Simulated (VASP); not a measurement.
# TePb2Se (R-3m) in VASP: notebook

The runs below take TePb2Se through single point, with PBEsol.

All numbers are computed with VASP 6.6.1; they aren't measurements. Logs are shortened: lines on timing, memory, paths and dates and some standing lists are left out, and cuts for length are marked.

## (1) The cell of the first run

The structure is trigonal, space group R-3m (No. 166). Conventional cell: a = 4.494 Å, b = 4.494 Å, c = 22.005 Å, α = 90.00°, β = 90.00°, γ = 120.00°. Within 4.3 Å of Te (site symmetry -3m) lie 6 Pb at 3.25 Å. Pb (site symmetry 3m) has 3 Se at 3.11 Å and 3 Te at 3.25 Å within 4.1 Å. Se (site symmetry -3m) has 6 Pb at 3.11 Å within 4.1 Å.

## (2) Single point, PBEsol

INCAR reads:

```
SYSTEM = TePb2Se
ALGO = Normal
EDIFF = 1E-6
ENCUT = 500
GGA = PS
GGA_COMPAT = .False.
ISIF = 2
ISMEAR = 0
LASPH = .True.
LCHARG = .False.
LREAL = .False.
LWAVE = .False.
NBANDS = 28
NELM = 120
PREC = Accurate
SIGMA = 0.01
```

KPOINTS reads:

```
k-points
0
Gamma
  6 6 6
  0 0 0
```

POSCAR reads:

```
TePb2Se
1.0
    2.2470990900      1.2973632600      7.3349964600
   -2.2470990900      1.2973632600      7.3349964600
    0.0000000000     -2.5947265300      7.3349964600
Te Pb Se
1 2 1
Direct
    0.5000000002      0.5000000002      0.4999999983
    0.7446973706      0.7446973706      0.7446973677
    0.2553026302      0.2553026302      0.2553026293
    0.0000000000      0.0000000000      0.0000000000
```

Potentials or basis: VASP PAW PBE potentials, release 64 (Te, Pb_d, Se).

Run with:

```bash
cat potpaw_PBE.64/Te/POTCAR potpaw_PBE.64/Pb_d/POTCAR potpaw_PBE.64/Se/POTCAR > POTCAR
mpirun -np 1 vasp_std > vasp.out
```

OUTCAR:

```text
SYSTEM = TePb2Se
   EDIFF = 1E-6
   ENCUT = 500
   GGA = PS
   ISIF = 2
   ISMEAR = 0
   LASPH = .True.
   LREAL = .False.
   NELM = 120
   PREC = Accurate

 ion  position               nearest neighbor table
   1  0.500  0.500  0.500-   2 3.25   2 3.25   2 3.25   3 3.25   3 3.25   3 3.25
   2  0.745  0.745  0.745-   4 3.11   4 3.11   4 3.11   1 3.25   1 3.25   1 3.25
   3  0.255  0.255  0.255-   4 3.11   4 3.11   4 3.11   1 3.25   1 3.25   1 3.25
   4  0.000  0.000  0.000-   2 3.11   2 3.11   2 3.11   3 3.11   3 3.11   3 3.11

  LATTYP: Found a trigonal (rhomboedric) cell.
 ALAT       =     7.7804099389
 COS(alpha) =     0.8331717928

  Lattice vectors:

 A1 = (   2.2470990900,   1.2973632600,   7.3349964600)
 A2 = (  -2.2470990900,   1.2973632600,   7.3349964600)
 A3 = (   0.0000000000,  -2.5947265300,   7.3349964600)

Analysis of symmetry for initial positions (statically):
=====================================================================
 Subroutine PRICEL returns:
 Original cell was already a primitive cell.

 Routine SETGRP: Setting up the symmetry group for a
 trigonal (rhombohedral) supercell.

 Subroutine GETGRP returns: Found 12 space group operations
 (whereof 12 operations were pure point group operations)
 out of a pool of 12 trial point group operations.

The static configuration has the point symmetry D_3d.

Analysis of symmetry for dynamics (positions and initial velocities):
=====================================================================
 Subroutine PRICEL returns:
 Original cell was already a primitive cell.

 Routine SETGRP: Setting up the symmetry group for a
 trigonal (rhombohedral) supercell.

 Subroutine GETGRP returns: Found 12 space group operations
 (whereof 12 operations were pure point group operations)
 out of a pool of 12 trial point group operations.

The dynamic configuration has the point symmetry D_3d.

 Subroutine INISYM returns: Found 12 space group operations
 (whereof 12 operations are pure point group operations),
 and found     1 'primitive' translations

----------------------------------------------------------------------------------------

                                     Primitive cell

  volume of cell :     128.3025

  direct lattice vectors                    reciprocal lattice vectors
     2.247099090  1.297363260  7.334996460     0.222509102  0.128465690  0.045444239
    -2.247099090  1.297363260  7.334996460    -0.222509102  0.128465690  0.045444239
     0.000000000 -2.594726530  7.334996460     0.000000000 -0.256931380  0.045444239

  length of vectors
     7.780409939  7.780409939  7.780409940     0.260919361  0.260919361  0.260919361

  position of ions in fractional coordinates (direct lattice)
     0.500000000  0.500000000  0.499999998
     0.744697371  0.744697371  0.744697368
     0.255302630  0.255302630  0.255302629
     0.000000000  0.000000000  0.000000000

  ion indices of the primitive-cell ions
   primitive index   ion index
                 1           1
                 2           2
                 3           3
                 4           4

----------------------------------------------------------------------------------------

 KPOINTS: k-points

Automatic generation of k-mesh.
 Grid dimensions read from file:
 generate k-points for:    6    6    6

 Generating k-lattice:

  Cartesian coordinates                     Fractional coordinates (reciprocal lattice)
     0.037084850  0.021410948  0.007574040     0.166666667 -0.000000000  0.000000000
    -0.037084850  0.021410948  0.007574040    -0.000000000  0.166666667  0.000000000
     0.000000000 -0.042821897  0.007574040     0.000000000  0.000000000  0.166666667

  Length of vectors
     0.043486560  0.043486560  0.043486560

  Shift w.r.t. Gamma in fractional coordinates (k-lattice)
     0.000000000  0.000000000  0.000000000

 Subroutine IBZKPT returns following result:
 ===========================================

 Found     32 irreducible k-points:

 Following reciprocal coordinates:
            Coordinates               Weight
  0.000000  0.000000  0.000000      1.000000
  0.166667  0.000000 -0.000000      6.000000
  0.333333  0.000000 -0.000000      6.000000
  0.500000  0.000000  0.000000      3.000000
  0.166667  0.166667 -0.000000      6.000000
  0.333333  0.166667  0.000000     12.000000
[... 16 lines left out ...]
  0.500000  0.500000  0.166667      6.000000
 -0.333333  0.500000  0.166667     12.000000
 [... further k-points ...]
   k-points           NKPTS =     32   k-points in BZ     NKDIM =     32   number of bands    NBANDS=     28
   number of dos      NEDOS =    301   number of ions     NIONS =      4
   total plane-waves  NPLWV = 216000
   dimension x,y,z NGX =    60 NGY =   60 NGZ =   60
   dimension x,y,z NGXF=   120 NGYF=  120 NGZF=  120
   ions per type =               1   2   1
   NGX,Y,Z   is equivalent  to a cutoff of  12.82, 12.82, 12.82 a.u.
   NGXF,Y,Z  is equivalent  to a cutoff of  25.64, 25.64, 25.64 a.u.
 SYSTEM =  TePb2Se
   PREC   = accura    normal or accurate (medium, high low for compatibility)
   ISTART =      0    job   : 0-new  1-cont  2-samecut
   ICHARG =      2    charge: 1-file 2-atom 10-const
   ISPIN  =      1    spin polarized calculation?
   LNONCOLLINEAR =      F non collinear calculations
   LSORBIT =      F    spin-orbit coupling
   LASPH  =      T    aspherical Exc in radial PAW
   ENCUT  =  500.0 eV  36.75 Ry    6.06 a.u.  14.19 14.19 14.19*2*pi/ulx,y,z
   NELM   =    120;   NELMIN=  2; NELMDL= -5     # of ELM steps
   EDIFF  = 0.1E-05   stopping-criterion for ELM
   LREAL  =      F    real-space projection
   EDIFFG = 0.1E-04   stopping-criterion for IOM
   NSW    =      0    number of steps for IOM
   IBRION =     -1    ionic relax: 0-MD 1-quasi-New 2-CG
   NFREE  =      0    steps in history (QN), initial steepest desc. (CG)
   ISIF   =      2    stress and relaxation
   ISYM   =      2    0-nonsym 1-usesym 2-fastsym
   POTIM  = 0.5000    time-step for ionic-motion
   TEBEG  =    0.0;   TEEND  =   0.0 temperature during run
   PSTRESS=    0.0 pullay stress
   NELECT =      40.0000    total number of electrons
   NUPDOWN=      -1.0000    fix difference up-down
   EMIN   =  10.00;   EMAX   =-10.00  energy-range for DOS
   EFERMI =   0.00;   METHOD = LEGACY
   ISMEAR =     0;   SIGMA  =   0.01  broadening in eV -4-tet -1-fermi 0-gaus
   EFERMI_NEDOS =   21; number of points for ismear=-14 and -15
   IALGO  =     38    algorithm
   IMIX   =      4    mixing-type and parameters
     AMIX     =   0.40;   BMIX     =  1.00
     AMIX_MAG =   1.60;   BMIX_MAG =  1.00
  volume/ion in A,a.u.               =      32.08       216.46
  Fermi-wavevector in a.u.,A,eV,Ry     =   1.110069  2.097726 16.765812  1.232252
  Thomas-Fermi vector in A             =   2.246616
   LORBIT       =      0    0 simple, 1 ext, 2 COOP (PROOUT), +10 PAW based schemes
   GGA     = PS    functional components
   LHFCALC =     F    Hartree Fock is set to
   AEXX    =    0.0000 exact exchange contribution
   IVDW    =     0    specifies the selected vdW correction
   LEPSILON=     F    determine dielectric tensor
   LRPA    =     F    only Hartree local field effects (RPA)
 non-spin polarized calculation
 Gauss-broadening in eV      SIGMA  =   0.01
  energy-cutoff  :      500.00
  volume of cell :      128.30
 maximum number of plane-waves:      3282
 NGX is ok and might be reduce to    60
   NGX = 29   NGY = 29   NGZ = 29

 number of electron      39.9999999 magnetization

 Free energy of the ion-electron system (eV)
  ---------------------------------------------------
  ext. energy  EPLUGINS =         0.00000000
  ---------------------------------------------------
  free energy    TOTEN  =       -17.12554275 eV

  energy without entropy =      -17.12554275  energy(sigma->0) =      -17.12554275

 E-fermi :   4.8662     XC(G=0):  -9.4641

 val. band max:        4.8248459862   @ k =   0.0000   0.0000   0.0000
 cond. band min:       5.3458573780   @ k =   0.5000   0.5000   0.0000
 fundamental gap:      0.5210113918
 Fermi energy:         4.8661859334

 k-point     1 :       0.0000    0.0000    0.0000
  band No.  band energies     occupation
      1     -11.8044      2.00000
      2     -11.8044      2.00000
      3     -11.7874      2.00000
      4     -11.7874      2.00000
      5     -11.7845      2.00000
      6     -11.7845      2.00000
[... 20 lines left out ...]
     27      10.9422      0.00000
     28      10.9985      0.00000

 k-point     2 :       0.1667    0.0000   -0.0000
  band No.  band energies     occupation
      1     -11.8159      2.00000
      2     -11.7991      2.00000
      3     -11.7935      2.00000
      4     -11.7879      2.00000
      5     -11.7863      2.00000
      6     -11.7793      2.00000
[... 20 lines left out ...]
     27      10.3324      0.00000
     28      11.6346      0.00000

 k-point     3 :       0.3333    0.0000   -0.0000
  band No.  band energies     occupation
      1     -11.8375      2.00000
      2     -11.8099      2.00000
      3     -11.7936      2.00000
      4     -11.7884      2.00000
      5     -11.7855      2.00000
      6     -11.7772      2.00000
[... 20 lines left out ...]
     27      10.0958      0.00000
     28      11.2819      0.00000

 k-point     4 :       0.5000    0.0000    0.0000
  band No.  band energies     occupation
      1     -11.8460      2.00000
      2     -11.8209      2.00000
      3     -11.7935      2.00000
      4     -11.7892      2.00000
      5     -11.7830      2.00000
      6     -11.7803      2.00000
[... 20 lines left out ...]
     27      10.1637      0.00000
     28      10.5654      0.00000

 k-point     5 :       0.1667    0.1667   -0.0000
  band No.  band energies     occupation
      1     -11.8186      2.00000
      2     -11.7967      2.00000
      3     -11.7912      2.00000
      4     -11.7907      2.00000
      5     -11.7852      2.00000
      6     -11.7800      2.00000
[... 20 lines left out ...]
     27      10.8009      0.00000
     28      11.2383      0.00000

 k-point     6 :       0.3333    0.1667    0.0000
  band No.  band energies     occupation
      1     -11.8337      2.00000
      2     -11.8041      2.00000
      3     -11.7920      2.00000
      4     -11.7896      2.00000
      5     -11.7854      2.00000
      6     -11.7805      2.00000
[... 463 lines left out ...]
      5     -11.7824      2.00000
      6     -11.7787      2.00000
[... 20 lines left out ...]
     27      10.2519      0.00000
     28      11.5379      0.00000

 k-point    22 :      -0.1667    0.3333    0.1667
  band No.  band energies     occupation
      1     -11.8528      2.00000
      2     -11.8084      2.00000
      3     -11.7995      2.00000
      4     -11.7874      2.00000
      5     -11.7826      2.00000
      6     -11.7778      2.00000
[... 20 lines left out ...]
     27      10.9338      0.00000
     28      12.0200      0.00000

 k-point    23 :       0.5000    0.5000    0.1667
  band No.  band energies     occupation
      1     -11.8496      2.00000
      2     -11.8024      2.00000
      3     -11.8009      2.00000
      4     -11.7938      2.00000
      5     -11.7810      2.00000
      6     -11.7773      2.00000
[... 20 lines left out ...]
     27       9.9520      0.00000
     28      11.8271      0.00000

 k-point    24 :      -0.3333    0.5000    0.1667
  band No.  band energies     occupation
      1     -11.8528      2.00000
      2     -11.8164      2.00000
      3     -11.7957      2.00000
      4     -11.7910      2.00000
      5     -11.7806      2.00000
      6     -11.7795      2.00000
[... 20 lines left out ...]
     27      10.1679      0.00000
     28      11.5247      0.00000

 [... further k-points ...]

------------------------ aborting loop because EDIFF is reached ----------------------------------------

  FORCE on cell =-STRESS in cart. coord.  units (eV):
  Direction    XX          YY          ZZ          XY          YZ          ZX
  --------------------------------------------------------------------------------------
  -------------------------------------------------------------------------------------
  Total       -1.4583863     -1.4583863     -1.4473617      0.0000000      0.0000000      0.0000000
  in kB      -18.2116035    -18.2116034    -18.0739330      0.0000000      0.0000000      0.0000000
  external PRESSURE =     -18.1657133 kB  Pullay stress =       0.0000000 kB

 VOLUME and BASIS-vectors are now :
 -----------------------------------------------------------------------------
  energy-cutoff  :      500.00
  volume of cell :      128.30
      direct lattice vectors                 reciprocal lattice vectors
     2.247099090  1.297363260  7.334996460     0.222509102  0.128465690  0.045444239
    -2.247099090  1.297363260  7.334996460    -0.222509102  0.128465690  0.045444239
     0.000000000 -2.594726530  7.334996460     0.000000000 -0.256931380  0.045444239

 POSITION                                       TOTAL-FORCE (eV/Angst)
 -----------------------------------------------------------------------------------
      0.00000     -0.00000     11.00249        -0.000000     -0.000000      0.000000
      0.00000      0.00000     16.38706        -0.000000      0.000000     -0.020665
      0.00000     -0.00000      5.61793        -0.000000     -0.000000      0.020665
      0.00000      0.00000      0.00000         0.000000     -0.000000      0.000000
 -----------------------------------------------------------------------------------
    total drift:                               -0.000000     -0.000010      0.000011

  FREE ENERGIE OF THE ION-ELECTRON SYSTEM (eV)
  ---------------------------------------------------
  free  energy   TOTEN  =       -17.1255427542 eV

  energy  without entropy=      -17.1255427542  energy(sigma->0) =      -17.12554275
```

It took 5.8 min on 1 thread of Intel Xeon (Emerald Rapids), shared host; peak memory 0.53 GiB.

Results:

- Free energy: -17.1255 eV
- Pressure: -1.8 GPa
- Largest force: 0.021 eV/Å
- Band gap on the k mesh: 0.52 eV

Forces on the atoms (eV/Å):
```
Te   0.000  0.000  0.000
Pb   0.000  0.000 -0.021
Pb   0.000  0.000  0.021
Se   0.000  0.000  0.000
```

Caveat: the PAW data sets were made with another functional, which shifts forces and pressure a little; spin-orbit coupling is left out, which moves the levels of the heavy elements. A k mesh can miss the band edges.

(Part 1 of 2 ends here.)
